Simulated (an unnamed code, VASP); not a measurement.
# BeS in two plane-wave programs, part 2 of 2

Aim: how closely do two programs agree when they are given the same cell, functional and k mesh? The cell is taken from a series of runs on this material, whose earlier steps may have relaxed, scaled, displaced or heated it; both programs get it as it stands.

VASP 6.6.1 and the unnamed code.

So far: Set-up; VASP: zone-centre phonons, PBE.

## Step 3: unnamed code: zone-centre phonons, PBE

Level of this step: the unnamed code beside VASP: Kohn-Sham DFT, plane waves, PBE (unnamed code).

The unnamed code runs on its default PAW (the set named soft_2) files.

The same cell, functional and mesh now go to the unnamed code, which takes its cutoff from its data sets.

Input file input.yaml:

```yaml
crystal:
  lattice:
    - [0.0, 2.425754825, 2.425754825]
    - [2.425754825, 0.0, 2.425754825]
    - [2.425754825, 2.425754825, 0.0]
  atoms:
    - { symbol: Be, position: [0.0, 0.0, 0.0] }
    - { symbol: S, position: [0.25, 0.25, 0.25] }
kpoints:
  mp_grid: { grid: [8, 8, 8] }
hamiltonian:
  xc: pbe
scf:
  occupations: { method: fixed }
output:
  eigenvalues: true
phonons:
  method: dfpt
  dielectric: true
  rigid_motions: translations
  qmesh: [4, 4, 4]
  temperatures: { t_max: 1000, t_step: 50 }
  qpath:
    path:
      - [[0.0, 0.0, 0.0], [-0.5, -0.5, 0.0], [-0.375, -0.375, 0.25]]
      - [[-0.375, 0.0, 0.375], [0.0, 0.0, 0.0], [0.0, 0.0, 0.5], [-0.5, -0.25, 0.25], [-0.5, -0.5, 0.0]]
    npoints: 10
```

The run is started by

```bash
$ dft run input.yaml --threads 2 --pin off --max-ram 5120MiB --backend cpu --events-out ev --progress --plain --runs-dir out
```

Numbers of over 12 decimals in the logs are rounded to 6 here.

What it wrote:

```text
Warning: phonons: the dynamical matrix that this run interpolates holds no multipole term above the dipole-dipole one, and a site of this crystal is no centre of inversion, so its interpolated transverse optical and acoustic branches and sound speeds can stay off near Gamma, and the density of states and the thermodynamics with them. What a run solves at a wave vector of phonons.qpoints, Gamma apart, where the deck admits one, is free of this, and under fd what a larger phonons.supercell samples
Engine: dft, aarch64-unknown-linux-gnu
Pseudopotentials: kind: paw
Pseudopotential: Be, paw, valence charge 2, recommended cutoff 420 eV (normal), Be.paw
Pseudopotential: S, paw, valence charge 6, recommended cutoff 420 eV (normal), S.paw
Functional definition: PBE
  parameter kappa = 0.804
  parameter beta = 0.066725
  exchange = pbe_x(kappa = kappa, mu = beta*pi^2/3)
  correlation = pbe_c(beta = beta)
Crystal: 2 atoms, lattice volume = 28.548 Å³
Basis set: ecut = 420 eV, 537 PW (Γ), exchange–correlation on 48×48×48 points (8 copies of the dense FFT grid, shifted against one another)
Bands: 8, of which v1, the nominal top of the filled ones, is band 4 counted from 1 (3 counted from 0)
Symmetry: 24 space group operations
k-points: 95 of 512 (irreducible under 4 space group operations, time reversal used)
Non-local potential: Be, projectors of the file, l = 0: 2, l = 1: 2, l = 2: 1
Non-local potential: S, projectors of the file, l = 0: 2, l = 1: 2, l = 2: 2
PAW form: soft (Blöchl's): semilocal exchange-correlation on the pseudo side does not see the compensation charge
PAW one-centre angular grid: Be, 110 points (default); XC on 64 Gauss nodes
PAW one-centre angular grid: S, 110 points (default); XC on 64 Gauss nodes
Initial density: superposition of atomic densities (neutral atoms: chi_scale 0, normalization atom), corrected by the library's trained network
Initial wavefunctions: pseudopotential atomic-orbital guess
Functional: x = pbe(κ = 0.804, μ = 0.219515), c = pbe(β = 0.066725)
SCF iter   1: F=—  HF=-996.963945 eV  |F-HF|=—  |Δ(HF+E_count)|=         —  Δρ=7.51e-4  dr2=1.55e-4  ethr=1.77e-3  ⟨swp⟩=4.6  Hψ=5484  notcnv=0  defer=149
preconditioner: auto → none  [insulator: Δε(μ)=3.111 eV  Ē_g=12.787 eV  n_scr=0 (ndim 8)  ℏωp=19.7 eV  f_vac=0.000  ε∞_Penn≈3.4]
SCF iter   2: F=—  HF=-996.963459 eV  |F-HF|=—  |Δ(HF+E_count)|=   4.86e-4  Δρ=4.87e-4  dr2=6.63e-5  ethr=1.94e-6  ⟨swp⟩=2.2  Hψ=2068  notcnv=0  defer=179
SCF iter   3: F=—  HF=-996.963472 eV  |F-HF|=—  |Δ(HF+E_count)|=   1.26e-5  Δρ=1.74e-4  dr2=3.71e-6  ethr=8.29e-7  ⟨swp⟩=2.2  Hψ=1109  notcnv=0  defer=151
SCF iter   4: F=—  HF=-996.963504 eV  |F-HF|=—  |Δ(HF+E_count)|=   3.20e-5  Δρ=5.81e-5  dr2=6.86e-7  ethr=4.63e-8  ⟨swp⟩=2.2  Hψ=1134  notcnv=0  defer=27
SCF iter   5: F=—  HF=-996.963507 eV  |F-HF|=—  |Δ(HF+E_count)|=   2.99e-6  Δρ=1.35e-5  dr2=6.10e-8  ethr=8.58e-9  ⟨swp⟩=2.5  Hψ=1106  notcnv=0
SCF iter   6: F=—  HF=-996.963507 eV  |F-HF|=—  |Δ(HF+E_count)|=   1.58e-8  Δρ=1.99e-6  dr2=1.38e-9  ethr=7.63e-10  ⟨swp⟩=2.8  Hψ=1199  notcnv=0
SCF iter   7: F=-996.963507 eV  HF=-996.963507 eV  |F-HF|=6.37e-12  |Δ(HF+E_count)|=  2.98e-10  Δρ=1.59e-7  dr2=9.41e-12  ethr=1.25e-12  ⟨swp⟩=6.2  Hψ=5097  notcnv=0
SCF 1 converged in 7 iterations: F = -996.963507 eV  dr2 = 9.41e-12
  greatest PAW one-centre occupation: 0.849 electrons in one spin orbital (limit 2), on the S atom at site 1 (counted from 0), in its partial waves of l = 0
DFPT response loops at Γ: preconditioner auto → none (the input reference at scf.mixing.eps_inf says where Resta's filter doesn't serve); β = 0.50; Broyden in place of MSR1
── the response to a field inside a basis, on 8×8×8 k-points: an SCF that follows is theirs, and a resumed run solves both again ──
Bands: 5, of which v1, the nominal top of the filled ones, is band 4 counted from 1 (3 counted from 0)
k-points: 60 of 512 (irreducible under 6 space group operations, time reversal used)
Initial density: handed on by an earlier stage of this run
Initial wavefunctions: pseudopotential atomic-orbital guess (no wavefunctions were taken with the density)
Eigensolver: Dense (60 Hₖ)
SCF iter   1: F=—  HF=-996.963236 eV  |F-HF|=—  |Δ(HF+E_count)|=         —  Δρ=5.67e-5  dr2=1.94e-7  ethr=1.00e-1
preconditioner: auto → none  [insulator: Δε(μ)=3.356 eV  Ē_g=10.487 eV  n_scr=0 (ndim 8)  ℏωp=19.7 eV  f_vac=0.000  ε∞_Penn≈4.5]
SCF iter   2: F=-996.963237 eV  HF=-996.963237 eV  |F-HF|=2.21e-7  |Δ(HF+E_count)|=   6.12e-7  Δρ=2.93e-5  dr2=4.14e-8  ethr=2.43e-9
SCF 1 converged in 2 iterations: F = -996.963237 eV  dr2 = 4.14e-8
DFPT response loops at Γ: mixed as the last ones told, above
NSCF: frozen V_eff on 29 k-points
NSCF: frozen V_eff on 576 k-points
DFPT response loops at q = (0, 0, 0.25) (fractional): mixed as the last ones told, above
NSCF: frozen V_eff on 300 k-points
DFPT response loops at q = (0, 0, -0.5) (fractional): preconditioner auto → Resta (q_TF=auto, 2.207 Å⁻¹)  ε∞=4.4 (no band partly filled); β = 1.00, the filter's whole step (`scf.mixing.beta` (0.50) is not read by the response loops at its default; to damp them type it under 1.00, their step now; it binds the ground state too); Broyden in place of MSR1
NSCF: frozen V_eff on 328 k-points
[...]
Internal energy: -996.963507 eV  (E = F + TS)
E sigma→0 (E₀):  -996.963507 eV
Fermi energy:    5.329152 eV
--- Per-component energies (eV) ---
  E_band       = 1.432030
  E_kinetic    = 128.327193
  E_local      = -115.758423  (includes V_loc(G=0)·N_el)
  E_nonlocal   = 32.783602
  E_hartree    = 35.667773
  E_xc         = -117.310608
  E_vxc        = -108.835209  (∫ρ·V_xc dr)
  E_paw        = -659.946261  (= ΣΔE_a)
  E_vpaw       = -6.420660  (= ΣTr[D̂ρ^β])
  E_aug_tail   = 0.000001  (compensation charges beyond the density's cutoff)
  E_ewald      = -300.726784
  E_smearing   = -0.000000  (= −TS)
  E_closure    = 0.000000  (closes the sum)
  Σ components = -996.963507   (vs F -996.963507, Δ=0.00e0)
--- Band table (eV; the first three rows and the last of 95) ---
  k-point 0: bands = ["-8.3562", "5.3292", "5.3292", "5.3292", "10.9812", "10.9812", "10.9812", "11.2088"]
  k-point 1: bands = ["-8.1791", "4.1299", "5.1303", "5.1303", "10.9223", "11.3357", "11.3357", "12.4800"]
  k-point 2: bands = ["-7.6914", "2.0286", "4.7334", "4.7334", "10.8705", "11.8775", "11.8775", "14.5866"]
  k-point 94: bands = ["-6.1524", "1.0795", "1.4675", "1.9892", "11.7879", "13.3909", "13.7553", "14.1447"]
--- Phonons (Γ-DFPT): 2 representative perturbations + reference, on 95 of 512 k-points (Σ response iterations 6) ---
  k mesh reduced under 4 symmetry operations, with k and −k counted as one. Each operation leaves every solved perturbation unchanged. A smaller set is not considered because the run solves the response to a homogeneous field
  ASR residual: 1.070e-4 → 0.000e0 eV/Å²; symmetrization residual: 3.146e-7 eV/Å²
  ASR residual per site (eV/Å²): 5.33e-5 1.07e-4
  Γ frequencies (cm⁻¹): 0.00 0.00 0.00 570.27 570.27 570.27
  ε∞ (high-frequency dielectric tensor):
        5.270088     0.000000    -0.000000
        0.000000     5.270088     0.000000
       -0.000000     0.000000     5.270088
  ε⁰ (static dielectric tensor: ions relaxed, cell fixed):
        7.205648     0.000000    -0.000000
        0.000000     7.205648     0.000000
       -0.000000     0.000000     7.205648
  ε⁰ − ε∞ (ionic part):
        1.935560     0.000000    -0.000000
        0.000000     1.935560     0.000000
       -0.000000     0.000000     1.935560
  softest optical mode at Γ: 570.27 cm⁻¹; the repairs (sum rule, projections) moved no ω² at Γ by more than (1.29 cm⁻¹)²
  Born effective charges Z* (e; rows j = field, columns β = displacement):
    site 0:
         1.60281    0.00000    0.00000
         0.00000    1.60281    0.00000
        -0.00000   -0.00000    1.60281
    site 1:
        -1.60281   -0.00000   -0.00000
        -0.00000   -1.60281   -0.00000
         0.00000    0.00000   -1.60281
  Z* charge neutrality: 2.047e-4 e pre-enforcement
  solved inside a basis spanned on kpoints, on 8×8×8 k-points, its susceptibility summed on 12×12×12: ε∞ is read to err by 1.3e-2, Z* by 6.5e-3 e (field_mesh: kpoints solves on kpoints); Z* is corrected for what the basis lacks
  optical modes at Γ without the LO–TO term, one row a degenerate level:
      ω (cm⁻¹)  modes    IR ((D/Å)²/amu)
        570.27      3            25.2756
  optical modes at Γ + LO–TO along q̂ = [1.0000, 0.0000, 0.0000]:
      ω (cm⁻¹)  modes    IR ((D/Å)²/amu)
        570.27      2            16.8504
        666.82      1             8.4252
  optical modes at Γ + LO–TO along q̂ = [0.0000, 1.0000, 0.0000]:
      ω (cm⁻¹)  modes    IR ((D/Å)²/amu)
        570.27      2            16.8504
        666.82      1             8.4252
  optical modes at Γ + LO–TO along q̂ = [0.0000, 0.0000, 1.0000]:
      ω (cm⁻¹)  modes    IR ((D/Å)²/amu)
        570.27      2            16.8504
        666.82      1             8.4252
--- Phonons (arbitrary-q DFPT): 8 irreducible q on the 4×4×4 mesh ---
  q = [0.0000, 0.0000, 0.0000] (star 1, of the zone-centre solve; hermiticity 7.48e-8, symmetrization 2.74e-15): -0.00 0.00 0.00 570.27 570.27 570.27
  q = [0.0000, 0.0000, 0.2500] (star 8, 2 solved perturbations on 288 of 512 k-point pairs; hermiticity 5.88e-8, symmetrization 1.55e-14): 125.19 125.19 256.47 556.76 556.76 644.42
  q = [0.0000, 0.0000, -0.5000] (star 4, 2 solved perturbations on 150 of 512 k-point pairs; hermiticity 1.94e-7, symmetrization 2.13e-7): 164.93 164.93 372.93 550.61 550.61 613.86
  q = [0.0000, 0.2500, 0.2500] (star 6, 4 solved perturbations in 528 linear systems a pass and spin channel, the states on 164 of 512 k-point pairs; hermiticity 5.50e-8, symmetrization 5.81e-15): 174.08 174.08 259.89 537.67 537.67 663.24
  q = [0.0000, 0.2500, -0.5000] (star 24, 4 solved perturbations in 1600 linear systems a pass and spin channel, the states on 512 of 512 k-point pairs; hermiticity 2.57e-8, symmetrization 1.66e-9): 208.07 260.90 341.01 528.59 535.03 613.73
  q = [0.0000, 0.2500, -0.2500] (star 12, 4 solved perturbations in 904 linear systems a pass and spin channel, the states on 288 of 512 k-point pairs; hermiticity 4.23e-8, symmetrization 6.11e-15): 182.53 256.13 313.54 540.93 547.13 600.78
  q = [0.0000, -0.5000, -0.5000] (star 3, 4 solved perturbations in 308 linear systems a pass and spin channel, the states on 95 of 512 k-point pairs; hermiticity 1.20e-9, symmetrization 3.84e-10): 233.48 233.48 374.07 514.41 514.41 659.68
  q = [0.2500, -0.5000, -0.2500] (star 6, 4 solved perturbations in 502 linear systems a pass and spin channel, the states on 164 of 512 k-point pairs; hermiticity 8.87e-7, symmetrization 4.44e-7): 273.23 282.92 332.95 522.40 545.22 577.13
  sum rule: each row above includes the acoustic sum rule's correction from the zone centre's row sums; it moved no ω² by more than (1.27 cm⁻¹)²
  mesh force constants: q→R imaginary residual 1.22e-18; ASR residual 1.070e-4 → 0.000e0 eV/Å²; symmetrization residual 3.997e-15 eV/Å²
  interpolated dispersion: 63 rows × 6 modes
  density of states and harmonic sums: on the 24×24×24 q-mesh, interpolated from the force constants of a 4×4×4 supercell (with the dipole–dipole term)
  largest difference from the sums on the solved wave vectors: F 8.76e-3 eV, S 1.28e-5 and C_V 3.99e-6 eV/K
  zero-point energy: 0.150781 eV/cell   skipped modes (ω ≤ 0): 3   left out of the sums: 3.62e-5 of the cell's modes: C_V's classical limit lies that fraction below 3 k_B per atom; for a crystal, a wire or a layer, F and S can be off by more, and a phonons.interpolated_qmesh denser along its periods is the remedy for the sampling
[key lines of the parts left out:]
SCF converged after 7 iterations
Free energy (F): -996.963507 eV
```

Run time: 45 s. Hardware: 2 threads of Arm Neoverse V2, shared host.

In the SCF lines HF is the Harris–Foulkes energy and dr2 the Hartree energy of the density residual, in eV; the loop may stop once dr2 is under the threshold and the program's other checks hold. Hψ counts applications of the Hamiltonian.

## Step 4: Comparison

Known differences besides the potentials themselves: fixed occupations in the unnamed code, narrow Gaussian smearing in VASP; VASP's run holds the zone centre alone; VASP's response is taken on the typed mesh, the unnamed code refines its own for the field response alone; the cutoff is 420 eV in the unnamed code and 600 eV in VASP. Total energies have different zeros and are not compared.

Both answers:

```
                                     quantity  unnamed  VASP  difference
                                        ε∞ xx    5.27   5.31     -0.77 %
                                        ε∞ yy    5.27   5.31     -0.77 %
                                        ε∞ zz    5.27   5.31     -0.77 %
Born charge of Be1 (mean of the diagonal) (e)    1.60   1.61       -0.01
 Born charge of S2 (mean of the diagonal) (e)   -1.60  -1.61       +0.01
                   optical mode 1 to 3 (cm⁻¹)   570.3  569.5     +0.13 %
```

Modes are paired by rising frequency, not by their patterns, so a pair may set unlike modes beside each other; they are those without the splitting of longitudinal modes.

## Step 5: Summary of results

```json
{
  "r.m.s. difference of the optical zone-centre modes, each program's sorted by frequency (zone-centre phonons, PBE)": "0.77 cm⁻¹",
  "difference in ε∞ xx (zone-centre phonons, PBE)": "-0.8 %"
}
```

What this shows: The r.m.s. difference of the optical zone-centre modes, each program's sorted by frequency is 0.77 cm⁻¹ (zone-centre phonons, PBE). Among the rows given in per cent, the largest difference of the zone-centre phonons, PBE pair is in ε∞ xx, -0.8 %. How closely two codes agree says nothing of how well the functional describes the real material.

[Lines on the potential files, build, host, timing and source positions are cut from VASP's logs without a mark.]

[Logs are printed without paths, hosts, clocks, repeated set-up lines and the standing remarks that a program may print on its own settings, such as how far it seeks lower states.]

[Hosts, paths, dates, database ids (printed as entryN), source tags and the programs' standing remarks are cut or masked in the printed files.]

[VASP runs that did not converge can be left out without a line of their own.]
